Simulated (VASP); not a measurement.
# VIr3 (Pm-3m) in VASP: further runs, part 2 of 2

VASP 6.6.1. The steps go on from the part before.

**3. Single point, PBEsol (14.47 Å³/atom)**

This run uses another cell than the first one, of 14.47 Å³/atom.

INCAR

```
SYSTEM = VIr3
PREC = Accurate
ENCUT = 520
EDIFF = 1E-6
ISMEAR = 0
SIGMA = 0.1
LREAL = .FALSE.
LASPH = .TRUE.
NELM = 100
ALGO = Fast
ISIF = 2
LWAVE = .FALSE.
LCHARG = .FALSE.
GGA = PS
NBANDS = 28
```

KPOINTS

```
Automatic mesh
0
G
  12 12 12
  0 0 0
```

POSCAR

```
VIr3
1.0
    3.8685699936      0.0000000000      0.0000000000
    0.0000000000      3.8685699936      0.0000000000
    0.0000000000      0.0000000000      3.8685699936
V Ir
1 3
Direct
    0.0000000000      0.0000000000      0.0000000000
    0.0000000000      0.5000000000      0.5000000000
    0.5000000000      0.0000000000      0.5000000000
    0.5000000000      0.5000000000      0.0000000000
```

Potentials or basis: VASP PAW PBE potentials, release 64 (V_sv, Ir).

Command:

```bash
$ cat potpaw_PBE.64/V_sv/POTCAR potpaw_PBE.64/Ir/POTCAR > POTCAR
$ mpirun -np 1 vasp_std > vasp.out
```

OUTCAR:

```text
SYSTEM = VIr3
   PREC = Accurate
   ENCUT = 520
   EDIFF = 1E-6
   ISMEAR = 0
   LREAL = .FALSE.
   LASPH = .TRUE.
   NELM = 100
   ISIF = 2
   GGA = PS

 ion  position               nearest neighbor table
   1  0.000  0.000  0.000-   2 2.74   3 2.74   4 2.74   2 2.74   3 2.74   2 2.74   4 2.74   2 2.74
                             3 2.74   4 2.74   3 2.74   4 2.74
   2  0.000  0.500  0.500-   1 2.74   3 2.74   4 2.74   1 2.74   4 2.74   1 2.74   3 2.74   1 2.74
                             3 2.74   4 2.74   4 2.74   3 2.74
   3  0.500  0.000  0.500-   1 2.74   2 2.74   4 2.74   1 2.74   4 2.74   2 2.74   4 2.74   4 2.74
                             1 2.74   2 2.74   1 2.74   2 2.74
   4  0.500  0.500  0.000-   1 2.74   2 2.74   3 2.74   2 2.74   3 2.74   1 2.74   3 2.74   3 2.74
                             1 2.74   2 2.74   2 2.74   1 2.74

  LATTYP: Found a simple cubic cell.
 ALAT       =     3.8685699936

  Lattice vectors:

 A1 = (   3.8685699936,   0.0000000000,   0.0000000000)
 A2 = (   0.0000000000,   3.8685699936,   0.0000000000)
 A3 = (   0.0000000000,   0.0000000000,   3.8685699936)

Analysis of symmetry for initial positions (statically):
=====================================================================
 Subroutine PRICEL returns:
 Original cell was already a primitive cell.

 Routine SETGRP: Setting up the symmetry group for a
 simple cubic supercell.

 Subroutine GETGRP returns: Found 48 space group operations
 (whereof 48 operations were pure point group operations)
 out of a pool of 48 trial point group operations.

The static configuration has the point symmetry O_h .

Analysis of symmetry for dynamics (positions and initial velocities):
=====================================================================
 Subroutine PRICEL returns:
 Original cell was already a primitive cell.

 Routine SETGRP: Setting up the symmetry group for a
 simple cubic supercell.

 Subroutine GETGRP returns: Found 48 space group operations
 (whereof 48 operations were pure point group operations)
 out of a pool of 48 trial point group operations.

The dynamic configuration has the point symmetry O_h .

 Subroutine INISYM returns: Found 48 space group operations
 (whereof 48 operations are pure point group operations),
 and found     1 'primitive' translations

----------------------------------------------------------------------------------------

                                     Primitive cell

  volume of cell :      57.8964

  direct lattice vectors                    reciprocal lattice vectors
     3.868569994  0.000000000  0.000000000     0.258493449  0.000000000  0.000000000
     0.000000000  3.868569994  0.000000000     0.000000000  0.258493449  0.000000000
     0.000000000  0.000000000  3.868569994     0.000000000  0.000000000  0.258493449

  length of vectors
     3.868569994  3.868569994  3.868569994     0.258493449  0.258493449  0.258493449

  position of ions in fractional coordinates (direct lattice)
     0.000000000  0.000000000  0.000000000
     0.000000000  0.500000000  0.500000000
     0.500000000  0.000000000  0.500000000
     0.500000000  0.500000000  0.000000000

  ion indices of the primitive-cell ions
   primitive index   ion index
                 1           1
                 2           2
                 3           3
                 4           4

----------------------------------------------------------------------------------------

[... 31 lines left out ...]
  0.416667  0.000000  0.000000      6.000000
[... 16 lines left out ...]
  0.333333  0.333333  0.000000     12.000000
  0.416667  0.333333  0.000000     24.000000
 [... further k-points ...]
   k-points           NKPTS =     84   k-points in BZ     NKDIM =     84   number of bands    NBANDS=     28
   number of dos      NEDOS =    301   number of ions     NIONS =      4
   total plane-waves  NPLWV =  27000
   dimension x,y,z NGX =    30 NGY =   30 NGZ =   30
   dimension x,y,z NGXF=    60 NGYF=   60 NGZF=   60
   ions per type =               1   3
   NGX,Y,Z   is equivalent  to a cutoff of  12.89, 12.89, 12.89 a.u.
   NGXF,Y,Z  is equivalent  to a cutoff of  25.78, 25.78, 25.78 a.u.
 SYSTEM =  VIr3
   PREC   = accura    normal or accurate (medium, high low for compatibility)
   ISTART =      0    job   : 0-new  1-cont  2-samecut
   ICHARG =      2    charge: 1-file 2-atom 10-const
   ISPIN  =      1    spin polarized calculation?
   LNONCOLLINEAR =      F non collinear calculations
   LSORBIT =      F    spin-orbit coupling
   LASPH  =      T    aspherical Exc in radial PAW
   ENCUT  =  520.0 eV  38.22 Ry    6.18 a.u.   7.19  7.19  7.19*2*pi/ulx,y,z
   NELM   =    100;   NELMIN=  2; NELMDL= -5     # of ELM steps
   EDIFF  = 0.1E-05   stopping-criterion for ELM
   LREAL  =      F    real-space projection
   EDIFFG = 0.1E-04   stopping-criterion for IOM
   NSW    =      0    number of steps for IOM
   IBRION =     -1    ionic relax: 0-MD 1-quasi-New 2-CG
   NFREE  =      0    steps in history (QN), initial steepest desc. (CG)
   ISIF   =      2    stress and relaxation
   ISYM   =      2    0-nonsym 1-usesym 2-fastsym
   POTIM  = 0.5000    time-step for ionic-motion
   TEBEG  =    0.0;   TEEND  =   0.0 temperature during run
   PSTRESS=    0.0 pullay stress
   NELECT =      40.0000    total number of electrons
   NUPDOWN=      -1.0000    fix difference up-down
   EMIN   =  10.00;   EMAX   =-10.00  energy-range for DOS
   EFERMI =   0.00;   METHOD = LEGACY
   ISMEAR =     0;   SIGMA  =   0.10  broadening in eV -4-tet -1-fermi 0-gaus
   EFERMI_NEDOS =   21; number of points for ismear=-14 and -15
   IALGO  =     68    algorithm
   IMIX   =      4    mixing-type and parameters
     AMIX     =   0.40;   BMIX     =  1.00
     AMIX_MAG =   1.60;   BMIX_MAG =  1.00
  volume/ion in A,a.u.               =      14.47        97.68
  Fermi-wavevector in a.u.,A,eV,Ry     =   1.447253  2.734911 28.497952  2.094540
  Thomas-Fermi vector in A             =   2.565229
   LORBIT       =      0    0 simple, 1 ext, 2 COOP (PROOUT), +10 PAW based schemes
   GGA     = PS    functional components
   LHFCALC =     F    Hartree Fock is set to
   AEXX    =    0.0000 exact exchange contribution
   IVDW    =     0    specifies the selected vdW correction
   LEPSILON=     F    determine dielectric tensor
   LRPA    =     F    only Hartree local field effects (RPA)
 non-spin polarized calculation
 RMM-DIIS sequential band-by-band and
 Gauss-broadening in eV      SIGMA  =   0.10
  energy-cutoff  :      520.00
  volume of cell :       57.90
 maximum number of plane-waves:      1596
 NGX is ok and might be reduce to    30
   NGX = 15   NGY = 15   NGZ = 15

 number of electron      39.9999994 magnetization

 Free energy of the ion-electron system (eV)
  ---------------------------------------------------
  ext. energy  EPLUGINS =         0.00000000
  ---------------------------------------------------
  free energy    TOTEN  =       -40.91131449 eV

  energy without entropy =      -40.90193792  energy(sigma->0) =      -40.90662620

 E-fermi :   9.4913     XC(G=0): -13.6557

 val. band max:        9.4804068624   @ k =   0.3333   0.3333   0.0000
 cond. band min:       9.5016496080   @ k =   0.4167   0.4167   0.1667
 fundamental gap:      0.0212427456
 Fermi energy:         9.4912667939

 k-point     1 :       0.0000    0.0000    0.0000
  band No.  band energies     occupation
      1     -55.2287      2.00000
      2     -29.1456      2.00000
      3     -29.1456      2.00000
      4     -29.1456      2.00000
      5      -0.4026      2.00000
      6       2.4978      2.00000
[... 733 lines left out ...]
     27      13.3242      0.00000
     28      14.6106      0.00000

 [... further k-points ...]

------------------------ aborting loop because EDIFF is reached ----------------------------------------

  FORCE on cell =-STRESS in cart. coord.  units (eV):
  Direction    XX          YY          ZZ          XY          YZ          ZX
  --------------------------------------------------------------------------------------
  -------------------------------------------------------------------------------------
  Total       -6.3294792     -6.3294792     -6.3294792      0.0000000     -0.0000000      0.0000000
  in kB     -175.1568721   -175.1568721   -175.1568721      0.0000000     -0.0000000      0.0000000
  external PRESSURE =    -175.1568721 kB  Pullay stress =       0.0000000 kB

 VOLUME and BASIS-vectors are now :
 -----------------------------------------------------------------------------
  energy-cutoff  :      520.00
  volume of cell :       57.90
      direct lattice vectors                 reciprocal lattice vectors
     3.868569994  0.000000000  0.000000000     0.258493449  0.000000000  0.000000000
     0.000000000  3.868569994  0.000000000     0.000000000  0.258493449  0.000000000
     0.000000000  0.000000000  3.868569994     0.000000000  0.000000000  0.258493449

 POSITION                                       TOTAL-FORCE (eV/Angst)
 -----------------------------------------------------------------------------------
      0.00000      0.00000      0.00000         0.000000      0.000000      0.000000
      0.00000      1.93428      1.93428         0.000000      0.000000      0.000000
      1.93428      0.00000      1.93428         0.000000      0.000000      0.000000
      1.93428      1.93428      0.00000         0.000000      0.000000      0.000000
 -----------------------------------------------------------------------------------
    total drift:                                0.000000      0.000000     -0.000000

  FREE ENERGIE OF THE ION-ELECTRON SYSTEM (eV)
  ---------------------------------------------------
  free  energy   TOTEN  =       -40.9113144904 eV

  energy  without entropy=      -40.9019379163  energy(sigma->0) =      -40.90662620
```

stdout:

```text
POSCAR found type information on POSCAR V Ir
 POSCAR found :  2 types and       4 ions
 scaLAPACK will be used
 -----------------------------------------------------------------------------
|                                                                             |
|                                                                             |
|     You enforced a specific xc type in the INCAR file but a different       |
|     I HOPE YOU KNOW WHAT YOU ARE DOING!                                     |
|                                                                             |
 -----------------------------------------------------------------------------

 LDA part: xc-table for (Slater+PW92), standard interpolation
 POSCAR, INCAR and KPOINTS ok, starting setup
 FFT: planning ... GRIDC
 FFT: planning ... GRID_SOFT
 FFT: planning ... GRID
 WAVECAR not read
 entering main loop
```

Run time: 1.9 min. Hardware: 1 thread of AMD EPYC 7R13 (Zen 3), shared host; peak memory 0.22 GiB.

Results:

```yaml
Free_energy: -40.9113 eV
Pressure: -17.5 GPa
Band_gap_on_the_k_mesh: zero (bands 20 and 21 overlap by 2.62 eV)
```

Levels at points of the mesh, in eV from the Fermi level:
| k point | band 17 | band 18 | band 19 | band 20 | band 21 | band 22 | band 23 | band 24 |
| --- | --- | --- | --- | --- | --- | --- | --- | --- |
| (0.00, 0.00, 0.00) | 1.18 | 1.66 | 1.66 | 1.76 | 1.76 | 1.76 | 2.14 | 2.14 |
| (0.50, 0.00, 0.00) | -1.40 | -1.40 | -1.33 | -0.07 | -0.07 | 0.15 | 0.28 | 1.00 |
| (0.50, 0.50, 0.00) | -1.99 | -1.95 | -1.95 | -0.98 | -0.84 | 0.12 | 0.30 | 0.30 |
| (0.50, 0.50, 0.50) | -0.35 | -0.22 | -0.22 | -0.22 | 1.21 | 1.21 | 1.21 | 1.68 |

Caveat: the cell stands under tension; the PAW data sets were made with another functional, which shifts forces and pressure a little; spin-orbit coupling is left out, which moves the levels of the heavy elements.

**4. Single point, PBEsol (15.02 Å³/atom)**

This run uses another cell than the first one, of 15.02 Å³/atom.

INCAR, as its differences from that of step 3:

```diff
@@ -12,4 +12,6 @@
 LWAVE = .FALSE.
-LCHARG = .FALSE.
+LCHARG = .TRUE.
 GGA = PS
+LELF = .TRUE.
+LVHAR = .TRUE.
 NBANDS = 28
```

KPOINTS is that of step 3.

POSCAR

```
VIr3
1.0
    3.9166316780      0.0000000000      0.0000000000
    0.0000000000      3.9166316780      0.0000000000
    0.0000000000      0.0000000000      3.9166316780
V Ir
1 3
Direct
    0.0000000000      0.0000000000      0.0000000000
    0.0000000000      0.5000000000      0.5000000000
    0.5000000000      0.0000000000      0.5000000000
    0.5000000000      0.5000000000      0.0000000000
```

Command:

```bash
$ cat potpaw_PBE.64/V_sv/POTCAR potpaw_PBE.64/Ir/POTCAR > POTCAR
$ mpirun -np 1 vasp_std > vasp.out
```

Run time: 1.8 min. Hardware: 1 thread of AMD EPYC 7R13 (Zen 3), shared host; peak memory 0.22 GiB.

It converged, with:

- Free energy: -40.6103 eV
- Pressure: -26.4 GPa
- Band gap on the k mesh: zero (bands 20 and 21 overlap by 2.46 eV)

Levels at points of the mesh, in eV from the Fermi level:
```tsv
k point	band 17	band 18	band 19	band 20	band 21	band 22	band 23	band 24
(0.00, 0.00, 0.00)	1.09	1.56	1.56	1.64	1.64	1.64	2.02	2.02
(0.50, 0.00, 0.00)	-1.33	-1.33	-1.26	-0.06	-0.06	0.13	0.28	0.94
(0.50, 0.50, 0.00)	-1.88	-1.84	-1.84	-0.92	-0.80	0.13	0.29	0.29
(0.50, 0.50, 0.50)	-0.27	-0.18	-0.18	-0.18	1.12	1.12	1.12	1.58
```

Caveat: the cell stands under tension; the PAW data sets were made with another functional, which shifts forces and pressure a little; spin-orbit coupling is left out, which moves the levels of the heavy elements.

**5. Summary**

| cell | gap on the mesh (eV) | pressure (GPa) |
| --- | --- | --- |
| a = 3.832 Å, 4 atoms | none | -9.2 |
| a = 3.869 Å, 4 atoms | none | -17.5 |
| a = 3.917 Å, 4 atoms | none | -26.4 |

Alike in all rows: task single point; level PBEsol; potentials or basis VASP PAW PBE potentials, release 64 (V_sv, Ir); no spin polarisation; k mesh 12 × 12 × 12; cutoff (eV) 520; smearing gaussian 0.1 eV.

Caveats: the cell stands under tension; the PAW data sets were made with another functional, which shifts forces and pressure a little; spin-orbit coupling is left out, which moves the levels of the heavy elements.

Total energies depend on the potentials used, so only differences within one code and one set of settings carry meaning.

The gap in the log of VASP goes by the Fermi energy; the results here count the filled bands.